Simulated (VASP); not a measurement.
# YHg2 (P6/mmm) in VASP: notebook

YHg2 is run at these levels: r2SCAN; tasks: single point.

Program: VASP 6.6.1. These are calculated values, not measurements. Logs are shortened: lines on timing, memory, paths and dates and some standing lists are left out, and cuts for length are marked.

### Step 1. The cell of the first run

Symmetry: P6/mmm, No. 191, hexagonal system. Conventional cell: a = 4.929 Å, b = 4.929 Å, c = 3.541 Å, α = 90.00°, β = 90.00°, γ = 120.00°. Within 4.4 Å of Y (site symmetry 6/mmm) lie 12 Hg at 3.35 Å and 2 Y at 3.54 Å. Within 3.7 Å of Hg (site symmetry -6m2) lie 5 Hg at 2.85 to 3.54 Å and 6 Y at 3.35 Å.

### Step 2. Single point, r2SCAN

Input file POSCAR:

```
YHg2
1.0
    4.9285263379      0.0000000000      0.0000000000
   -2.4642631689      4.2682290118      0.0000000000
    0.0000000000      0.0000000000      3.5409385700
Y Hg
1 2
Direct
    0.0000000000      0.0000000000      0.0000000000
    0.3333333333      0.6666666667      0.5000000000
    0.6666666667      0.3333333333      0.5000000000
```

Input file INCAR.step1:

```
ALGO     = Normal         # electronic algorithm
EDIFF    = 1E-4           # SCF threshold, eV
ENCUT    = 520            # plane-wave cutoff, eV
GGA      = PE             # functional
ISMEAR   = -1             # smearing method
LASPH    = True           # aspherical terms in the spheres
LCHARG   = False          # write CHGCAR
LREAL    = False          # projectors in reciprocal space
LWAVE    = True           # write WAVECAR
NBANDS   = 24             # bands
NELM     = 100            # most SCF steps
PREC     = Accurate       # precision mode
SIGMA    = 0.1            # smearing width, eV
```

Input file INCAR.step2:

```
ALGO     = Normal         # electronic algorithm
EDIFF    = 1E-6           # SCF threshold, eV
ENCUT    = 520            # plane-wave cutoff, eV
ISIF     = 2              # what is computed and relaxed
ISMEAR   = -1             # smearing method
ISTART   = 1            
LASPH    = True           # aspherical terms in the spheres
LCHARG   = False          # write CHGCAR
LMIXTAU  = True         
LREAL    = False          # projectors in reciprocal space
LWAVE    = False          # write WAVECAR
METAGGA  = R2SCAN         # meta-GGA
NBANDS   = 24             # bands
NELM     = 100            # most SCF steps
PREC     = Accurate       # precision mode
SIGMA    = 0.1            # smearing width, eV
```

Input file KPOINTS:

```
k-points
0
Gamma
  8 8 10
```

Potentials or basis: VASP PAW PBE potentials, release 64 (Y_sv, Hg).

Run with:

```
$ cat potpaw_PBE.64/Y_sv/POTCAR potpaw_PBE.64/Hg/POTCAR > POTCAR
$ cp INCAR.step1 INCAR
$ mpirun -np 1 vasp_std > vasp.out
$ cp INCAR.step2 INCAR
$ mpirun -np 1 vasp_std > vasp.out
```

OUTCAR:

```text
EDIFF = 1E-6
   ENCUT = 520
   ISIF = 2
   ISMEAR = -1
   ISTART = 1
   LASPH = True
   LREAL = False
   METAGGA = R2SCAN
   NELM = 100
   PREC = Accurate

 ion  position               nearest neighbor table
   1  0.000  0.000  0.000-   2 3.35   3 3.35   2 3.35   3 3.35   2 3.35   2 3.35   3 3.35   3 3.35
                             3 3.35   3 3.35   2 3.35   2 3.35
   2  0.333  0.667  0.500-   3 2.85   3 2.85   3 2.85   1 3.35   1 3.35   1 3.35   1 3.35   1 3.35
                             1 3.35
   3  0.667  0.333  0.500-   2 2.85   2 2.85   2 2.85   1 3.35   1 3.35   1 3.35   1 3.35   1 3.35
                             1 3.35

  LATTYP: Found a hexagonal cell.
 ALAT       =     4.9285263379
 C/A-ratio  =     0.7184578771

  Lattice vectors:

 A1 = (   4.9285263379,   0.0000000000,   0.0000000000)
 A2 = (  -2.4642631689,   4.2682290118,   0.0000000000)
 A3 = (   0.0000000000,   0.0000000000,   3.5409385700)

Analysis of symmetry for initial positions (statically):
=====================================================================
 Subroutine PRICEL returns:
 Original cell was already a primitive cell.

 Routine SETGRP: Setting up the symmetry group for a
 hexagonal supercell.

 Subroutine GETGRP returns: Found 24 space group operations
 (whereof 24 operations were pure point group operations)
 out of a pool of 24 trial point group operations.

The static configuration has the point symmetry D_6h.

Analysis of symmetry for dynamics (positions and initial velocities):
=====================================================================
 Subroutine PRICEL returns:
 Original cell was already a primitive cell.

 Routine SETGRP: Setting up the symmetry group for a
 hexagonal supercell.

 Subroutine GETGRP returns: Found 24 space group operations
 (whereof 24 operations were pure point group operations)
 out of a pool of 24 trial point group operations.

The dynamic configuration has the point symmetry D_6h.

 Subroutine INISYM returns: Found 24 space group operations
 (whereof 24 operations are pure point group operations),
 and found     1 'primitive' translations

----------------------------------------------------------------------------------------

                                     Primitive cell

  volume of cell :      74.4875

  direct lattice vectors                    reciprocal lattice vectors
     4.928526338  0.000000000  0.000000000     0.202900407  0.117144605  0.000000000
    -2.464263169  4.268229012  0.000000000     0.000000000  0.234289209  0.000000000
     0.000000000  0.000000000  3.540938570     0.000000000  0.000000000  0.282410999

  length of vectors
     4.928526338  4.928526338  3.540938570     0.234289209  0.234289209  0.282410999

  position of ions in fractional coordinates (direct lattice)
     0.000000000  0.000000000  0.000000000
     0.333333333  0.666666667  0.500000000
     0.666666667  0.333333333  0.500000000

  ion indices of the primitive-cell ions
   primitive index   ion index
                 1           1
                 2           2
                 3           3

----------------------------------------------------------------------------------------

 KPOINTS: k-points

Automatic generation of k-mesh.
 Grid dimensions read from file:
 generate k-points for:    8    8   10

 Generating k-lattice:

  Cartesian coordinates                     Fractional coordinates (reciprocal lattice)
     0.025362551  0.014643076  0.000000000     0.125000000  0.000000000  0.000000000
     0.000000000  0.029286151  0.000000000     0.000000000  0.125000000  0.000000000
     0.000000000  0.000000000  0.028241100     0.000000000  0.000000000  0.100000000

  Length of vectors
     0.029286151  0.029286151  0.028241100

  Shift w.r.t. Gamma in fractional coordinates (k-lattice)
     0.000000000  0.000000000  0.000000000

 Subroutine IBZKPT returns following result:
 ===========================================

 Found     60 irreducible k-points:

 Following reciprocal coordinates:
            Coordinates               Weight
  0.000000  0.000000  0.000000      1.000000
  0.125000  0.000000  0.000000      6.000000
  0.250000  0.000000  0.000000      6.000000
  0.375000 -0.000000  0.000000      6.000000
  0.500000  0.000000  0.000000      3.000000
  0.125000  0.125000  0.000000      6.000000
[... 16 lines left out ...]
  0.250000  0.000000  0.200000     12.000000
  0.375000 -0.000000  0.200000     12.000000
 [... further k-points ...]
   k-points           NKPTS =     60   k-points in BZ     NKDIM =     60   number of bands    NBANDS=     24
   number of dos      NEDOS =    301   number of ions     NIONS =      3
   total plane-waves  NPLWV =  44800
   dimension x,y,z NGX =    40 NGY =   40 NGZ =   28
   dimension x,y,z NGXF=    80 NGYF=   80 NGZF=   56
   ions per type =               1   2
   NGX,Y,Z   is equivalent  to a cutoff of  13.49, 13.49, 13.15 a.u.
   NGXF,Y,Z  is equivalent  to a cutoff of  26.99, 26.99, 26.29 a.u.
 SYSTEM =  unknown system
   PREC   = accura    normal or accurate (medium, high low for compatibility)
   ISTART =      1    job   : 0-new  1-cont  2-samecut
   ICHARG =      0    charge: 1-file 2-atom 10-const
   ISPIN  =      1    spin polarized calculation?
   LNONCOLLINEAR =      F non collinear calculations
   LSORBIT =      F    spin-orbit coupling
   LASPH  =      T    aspherical Exc in radial PAW
   ENCUT  =  520.0 eV  38.22 Ry    6.18 a.u.   9.16  9.16  6.58*2*pi/ulx,y,z
   NELM   =    100;   NELMIN=  2; NELMDL=  0     # of ELM steps
   EDIFF  = 0.1E-05   stopping-criterion for ELM
   LREAL  =      F    real-space projection
   EDIFFG = 0.1E-04   stopping-criterion for IOM
   NSW    =      0    number of steps for IOM
   IBRION =     -1    ionic relax: 0-MD 1-quasi-New 2-CG
   NFREE  =      0    steps in history (QN), initial steepest desc. (CG)
   ISIF   =      2    stress and relaxation
   ISYM   =      2    0-nonsym 1-usesym 2-fastsym
   POTIM  = 0.5000    time-step for ionic-motion
   TEBEG  =    0.0;   TEEND  =   0.0 temperature during run
   PSTRESS=    0.0 pullay stress
   NELECT =      35.0000    total number of electrons
   NUPDOWN=      -1.0000    fix difference up-down
   EMIN   =  10.00;   EMAX   =-10.00  energy-range for DOS
   EFERMI =   0.00;   METHOD = LEGACY
   ISMEAR =    -1;   SIGMA  =   0.10  broadening in eV -4-tet -1-fermi 0-gaus
   EFERMI_NEDOS =   21; number of points for ismear=-14 and -15
   IALGO  =     38    algorithm
   IMIX   =      4    mixing-type and parameters
     AMIX     =   0.40;   BMIX     =  1.00
     AMIX_MAG =   1.60;   BMIX_MAG =  1.00
  volume/ion in A,a.u.               =      24.83       167.56
  Fermi-wavevector in a.u.,A,eV,Ry     =   1.272730  2.405112 22.039301  1.619843
  Thomas-Fermi vector in A             =   2.405593
   LORBIT       =      0    0 simple, 1 ext, 2 COOP (PROOUT), +10 PAW based schemes
   METAGGA = R2SCAN    functional components
   LHFCALC =     F    Hartree Fock is set to
   AEXX    =    0.0000 exact exchange contribution
   IVDW    =     0    specifies the selected vdW correction
   LEPSILON=     F    determine dielectric tensor
   LRPA    =     F    only Hartree local field effects (RPA)
 non-spin polarized calculation
  energy-cutoff  :      520.00
  volume of cell :       74.49
 maximum number of plane-waves:      2028
 NGX is ok and might be reduce to    40
   NGX = 19   NGY = 19   NGZ = 13

 number of electron      35.0000007 magnetization

 Free energy of the ion-electron system (eV)
  ---------------------------------------------------
  ext. energy  EPLUGINS =         0.00000000
  ---------------------------------------------------
  free energy    TOTEN  =      -120.48554040 eV

  energy without entropy =     -120.42925399  energy(sigma->0) =     -120.45739720

 E-fermi :   3.7200     XC(G=0): -11.3603

 val. band max:        3.6972174806   @ k =   0.2500   0.1250   0.3000
 cond. band min:       3.7235589131   @ k =   0.1250   0.1250   0.0000
 fundamental gap:      0.0263414325
 Fermi energy:         3.7199662360

 k-point     1 :       0.0000    0.0000    0.0000
  band No.  band energies     occupation
      1     -41.4322      2.00000
      2     -20.7430      2.00000
      3     -20.7430      2.00000
      4     -20.5453      2.00000
      5      -5.6147      2.00000
      6      -4.6110      2.00000
[... 16 lines left out ...]
     23       8.0235      0.00000
     24       8.6279      0.00000

 k-point     2 :       0.1250    0.0000    0.0000
  band No.  band energies     occupation
      1     -41.4321      2.00000
      2     -20.7460      2.00000
      3     -20.7434      2.00000
      4     -20.5453      2.00000
      5      -5.4771      2.00000
      6      -4.5742      2.00000
[... 16 lines left out ...]
     23       7.4877      0.00000
     24       9.2394      0.00000

 k-point     3 :       0.2500    0.0000    0.0000
  band No.  band energies     occupation
      1     -41.4319      2.00000
      2     -20.7531      2.00000
      3     -20.7443      2.00000
      4     -20.5454      2.00000
      5      -5.1560      2.00000
      6      -4.7449      2.00000
[... 16 lines left out ...]
     23       7.0920      0.00000
     24      10.4320      0.00000

 k-point     4 :       0.3750   -0.0000    0.0000
  band No.  band energies     occupation
      1     -41.4317      2.00000
      2     -20.7602      2.00000
      3     -20.7453      2.00000
      4     -20.5456      2.00000
      5      -5.0519      2.00000
      6      -4.7923      2.00000
[... 16 lines left out ...]
     23       8.1636      0.00000
     24      11.7067      0.00000

 k-point     5 :       0.5000    0.0000    0.0000
  band No.  band energies     occupation
      1     -41.4316      2.00000
      2     -20.7631      2.00000
      3     -20.7457      2.00000
      4     -20.5456      2.00000
      5      -5.1058      2.00000
      6      -4.8326      2.00000
[... 451 lines left out ...]
 k-point    22 :       0.1250    0.0000    0.2000
  band No.  band energies     occupation
      1     -41.4232      2.00000
      2     -20.7320      2.00000
      3     -20.7298      2.00000
      4     -20.6658      2.00000
      5      -5.2909      2.00000
      6      -4.4962      2.00000
[... 16 lines left out ...]
     23       8.5423      0.00000
     24       8.8666      0.00000

 k-point    23 :       0.2500    0.0000    0.2000
  band No.  band energies     occupation
      1     -41.4230      2.00000
      2     -20.7382      2.00000
      3     -20.7311      2.00000
      4     -20.6649      2.00000
      5      -5.1071      2.00000
      6      -4.6902      2.00000
[... 16 lines left out ...]
     23       7.8624      0.00000
     24       8.2377      0.00000

 k-point    24 :       0.3750   -0.0000    0.2000
  band No.  band energies     occupation
      1     -41.4228      2.00000
      2     -20.7444      2.00000
      3     -20.7323      2.00000
      4     -20.6641      2.00000
      5      -5.0358      2.00000
      6      -4.7920      2.00000
[... 16 lines left out ...]
     23       7.8105      0.00000
     24       8.9950      0.00000

 [... further k-points ...]
[... 5 lines left out ...]
  --------------------------------------------------------------------------------------
  -------------------------------------------------------------------------------------
  Total       -1.2052542     -1.2052542     -0.8909480     -0.0000000      0.0000000      0.0000000
  in kB      -25.9242415    -25.9242415    -19.1637181     -0.0000000      0.0000000      0.0000000
  external PRESSURE =     -23.6707337 kB  Pullay stress =       0.0000000 kB

 VOLUME and BASIS-vectors are now :
 -----------------------------------------------------------------------------
  energy-cutoff  :      520.00
  volume of cell :       74.49
      direct lattice vectors                 reciprocal lattice vectors
     4.928526338  0.000000000  0.000000000     0.202900407  0.117144605  0.000000000
    -2.464263169  4.268229012  0.000000000     0.000000000  0.234289209  0.000000000
     0.000000000  0.000000000  3.540938570     0.000000000  0.000000000  0.282410999

 POSITION                                       TOTAL-FORCE (eV/Angst)
 -----------------------------------------------------------------------------------
      0.00000      0.00000      0.00000         0.000000      0.000000      0.000000
     -0.00000      2.84549      1.77047        -0.000000      0.000000     -0.000000
      2.46426      1.42274      1.77047         0.000000      0.000000      0.000000
 -----------------------------------------------------------------------------------
    total drift:                                0.000000     -0.000000      0.000000

  FREE ENERGIE OF THE ION-ELECTRON SYSTEM (eV)
  ---------------------------------------------------
  free  energy   TOTEN  =      -120.4855404043 eV

  energy  without entropy=     -120.4292539882  energy(sigma->0) =     -120.45739720
```

Run time: 5.2 min. Hardware: 1 thread of Intel Xeon Platinum 8259CL at 2.50GHz (Skylake/Cascade Lake), shared host; peak memory 0.29 GiB.

What came out:

```yaml
Free_energy: -120.4855 eV
Pressure: -2.4 GPa
```

Levels at points of the mesh, in eV from the Fermi level:
```csv
k point,band 14,band 15,band 16,band 17,band 18,band 19,band 20,band 21
"(0.00, 0.00, 0.00)",-7.15,-7.15,-0.87,-0.87,-0.08,0.14,3.34,3.34
"(0.50, 0.00, 0.00)",-6.92,-5.95,-5.79,-0.78,-0.50,1.64,2.05,2.38
"(0.00, 0.00, 0.50)",-6.72,-5.49,-3.40,0.94,0.94,2.33,2.33,2.46
"(0.50, 0.00, 0.50)",-6.66,-4.81,-3.36,-1.41,-0.81,-0.73,2.76,2.98
```

Caveat: the PAW data sets were made with another functional, which shifts forces and pressure a little; spin-orbit coupling is left out, which moves the levels of the heavy elements.

### Step 3. Single point, r2SCAN

This run uses another cell than the first one, of 25.31 Å³/atom, 1.019 times its volume.

Input file POSCAR:

```
YHg2
1.0
    4.9599190727      0.0000000029      0.0000000000
   -2.4799595388      4.2954159162      0.0000000000
    0.0000000000      0.0000000000      3.5634929200
Y Hg
1 2
Direct
    0.0000000000      0.0000000000      0.0000000000
    0.3333333333      0.6666666667      0.5000000000
    0.6666666667      0.3333333333      0.5000000000
```

Input file INCAR.step1:

```
PREC = Accurate ; ENCUT = 520
ISMEAR = -1 ; SIGMA = 0.1
LREAL = F ; LASPH = T
NELM = 80 ; NBANDS = 24
GGA = PE ; ALGO = Normal
EDIFF = 1E-4 ; LWAVE = T
LCHARG = F
```

Input file INCAR.step2:

```
PREC = Accurate ; ENCUT = 520
EDIFF = 1E-6 ; ISMEAR = -1
SIGMA = 0.1 ; LREAL = F
LASPH = T ; NELM = 80
ALGO = Normal ; ISIF = 2
LWAVE = F ; LCHARG = F
METAGGA = R2SCAN ; LMIXTAU = T
NBANDS = 24 ; ISTART = 1
```

Input file KPOINTS:

```
Automatic mesh
0
Gamma
  8 8 10
```

Potentials or basis: VASP PAW PBE potentials, release 64 (Y_sv, Hg).

Run with:

```
$ cat potpaw_PBE.64/Y_sv/POTCAR potpaw_PBE.64/Hg/POTCAR > POTCAR
$ cp INCAR.step1 INCAR
$ mpirun -np 1 vasp_std > vasp.out
$ cp INCAR.step2 INCAR
$ mpirun -np 1 vasp_std > vasp.out
```

Wall time 5 min (1 thread of Intel Xeon Platinum 8259CL at 2.50GHz (Skylake/Cascade Lake), shared host); peak memory 0.3 GiB.

It converged, with:

```
Free energy : -120.4596 eV
Pressure    : -3.5 GPa
```

Stress tensor (GPa, compression positive):
```
-3.86  0.00  0.00
 0.00 -3.86  0.00
 0.00  0.00 -2.84
```

Levels at points of the mesh, in eV from the Fermi level:
```csv
k point,band 13,band 14,band 15,band 16,band 17,band 18,band 19,band 20,band 21,band 22
"(0.00, 0.00, 0.00)",-7.55,-7.12,-7.12,-0.84,-0.84,-0.08,0.07,3.27,3.27,4.20
"(0.50, 0.00, 0.00)",-6.99,-6.89,-5.88,-5.78,-0.76,-0.52,1.61,2.01,2.35,3.34
"(0.00, 0.00, 0.50)",-7.29,-6.70,-5.47,-3.33,0.91,0.91,2.28,2.28,2.32,3.03
"(0.50, 0.00, 0.50)",-6.83,-6.64,-4.79,-3.35,-1.37,-0.79,-0.70,2.71,2.90,3.34
```

Caveat: the PAW data sets were made with another functional, which shifts forces and pressure a little; spin-orbit coupling is left out, which moves the levels of the heavy elements.

### Step 4. Single point, r2SCAN

This run uses another cell than the first one, of 23.87 Å³/atom, 0.962 times its volume.

Input file POSCAR:

```
YHg2
1.0
    4.8645122563      0.0000000000      0.0000000000
   -2.4322561282      4.2127911910      0.0000000000
    0.0000000000      0.0000000000      3.4949471465
Y Hg
1 2
Direct
    0.0000000000      0.0000000000      0.0000000000
    0.3333333333      0.6666666667      0.5000000000
    0.6666666667      0.3333333333      0.5000000000
```

Input file INCAR.step1:

```
ALGO = Normal
EDIFF = 1E-4
ENCUT = 520
GGA = PE
ISMEAR = -1
LASPH = True
LCHARG = False
LREAL = False
LWAVE = True
NBANDS = 24
NELM = 80
PREC = Accurate
SIGMA = 0.1
```

Input file INCAR.step2:

```
ALGO = Normal
EDIFF = 1E-6
ENCUT = 520
ISIF = 2
ISMEAR = -1
ISTART = 1
LASPH = True
LCHARG = False
LMIXTAU = True
LREAL = False
LWAVE = False
METAGGA = R2SCAN
NBANDS = 24
NELM = 80
PREC = Accurate
SIGMA = 0.1
```

Input file KPOINTS:

```
k-points
0
Gamma
  8 8 9
```

Run with:

```
$ cat potpaw_PBE.64/Y_sv/POTCAR potpaw_PBE.64/Hg/POTCAR > POTCAR
$ cp INCAR.step1 INCAR
$ mpirun -np 1 vasp_std > vasp.out
$ cp INCAR.step2 INCAR
$ mpirun -np 1 vasp_std > vasp.out
```

Wall time 4.8 min (1 thread of Oxide Virtual Turin-like, shared host); peak memory 0.23 GiB.

It converged, with:

```
Free energy : -120.5004 eV
Pressure    : 0.4 GPa
```

Stress tensor (GPa, compression positive):
```
0.56 0.00 0.00
0.00 0.56 0.00
0.00 0.00 0.21
```

Levels at points of the mesh, in eV from the Fermi level:
```tsv
k point	band 15	band 16	band 17	band 18	band 19	band 20
(0.00, 0.00, 0.00)	-7.22	-0.95	-0.95	-0.08	0.29	3.47
(0.50, 0.00, 0.00)	-6.10	-5.82	-0.82	-0.45	1.70	2.12
```

Caveat: the PAW data sets were made with another functional, which shifts forces and pressure a little; spin-orbit coupling is left out, which moves the levels of the heavy elements.

### Step 5. Summary

```csv
cell,k mesh,gap on the mesh (eV),pressure (GPa)
"a = 4.929, b = 4.929, c = 3.541 Å, angles 90.0, 90.0, 120.0°, 3 atoms",8 × 8 × 10,none,-2.4
"a = 4.960, b = 4.960, c = 3.563 Å, angles 90.0, 90.0, 120.0°, 3 atoms",8 × 8 × 10,none,-3.5
"a = 4.865, b = 4.865, c = 3.495 Å, angles 90.0, 90.0, 120.0°, 3 atoms",8 × 8 × 9,none,0.4
```

Alike in all rows: task single point; level r2SCAN; potentials or basis VASP PAW PBE potentials, release 64 (Y_sv, Hg); no spin polarisation; cutoff (eV) 520; smearing fermi-dirac 0.1 eV.

Caveats: the PAW data sets were made with another functional, which shifts forces and pressure a little; spin-orbit coupling is left out, which moves the levels of the heavy elements.

Total energies depend on the potentials used, so only differences within one code and one set of settings carry meaning.
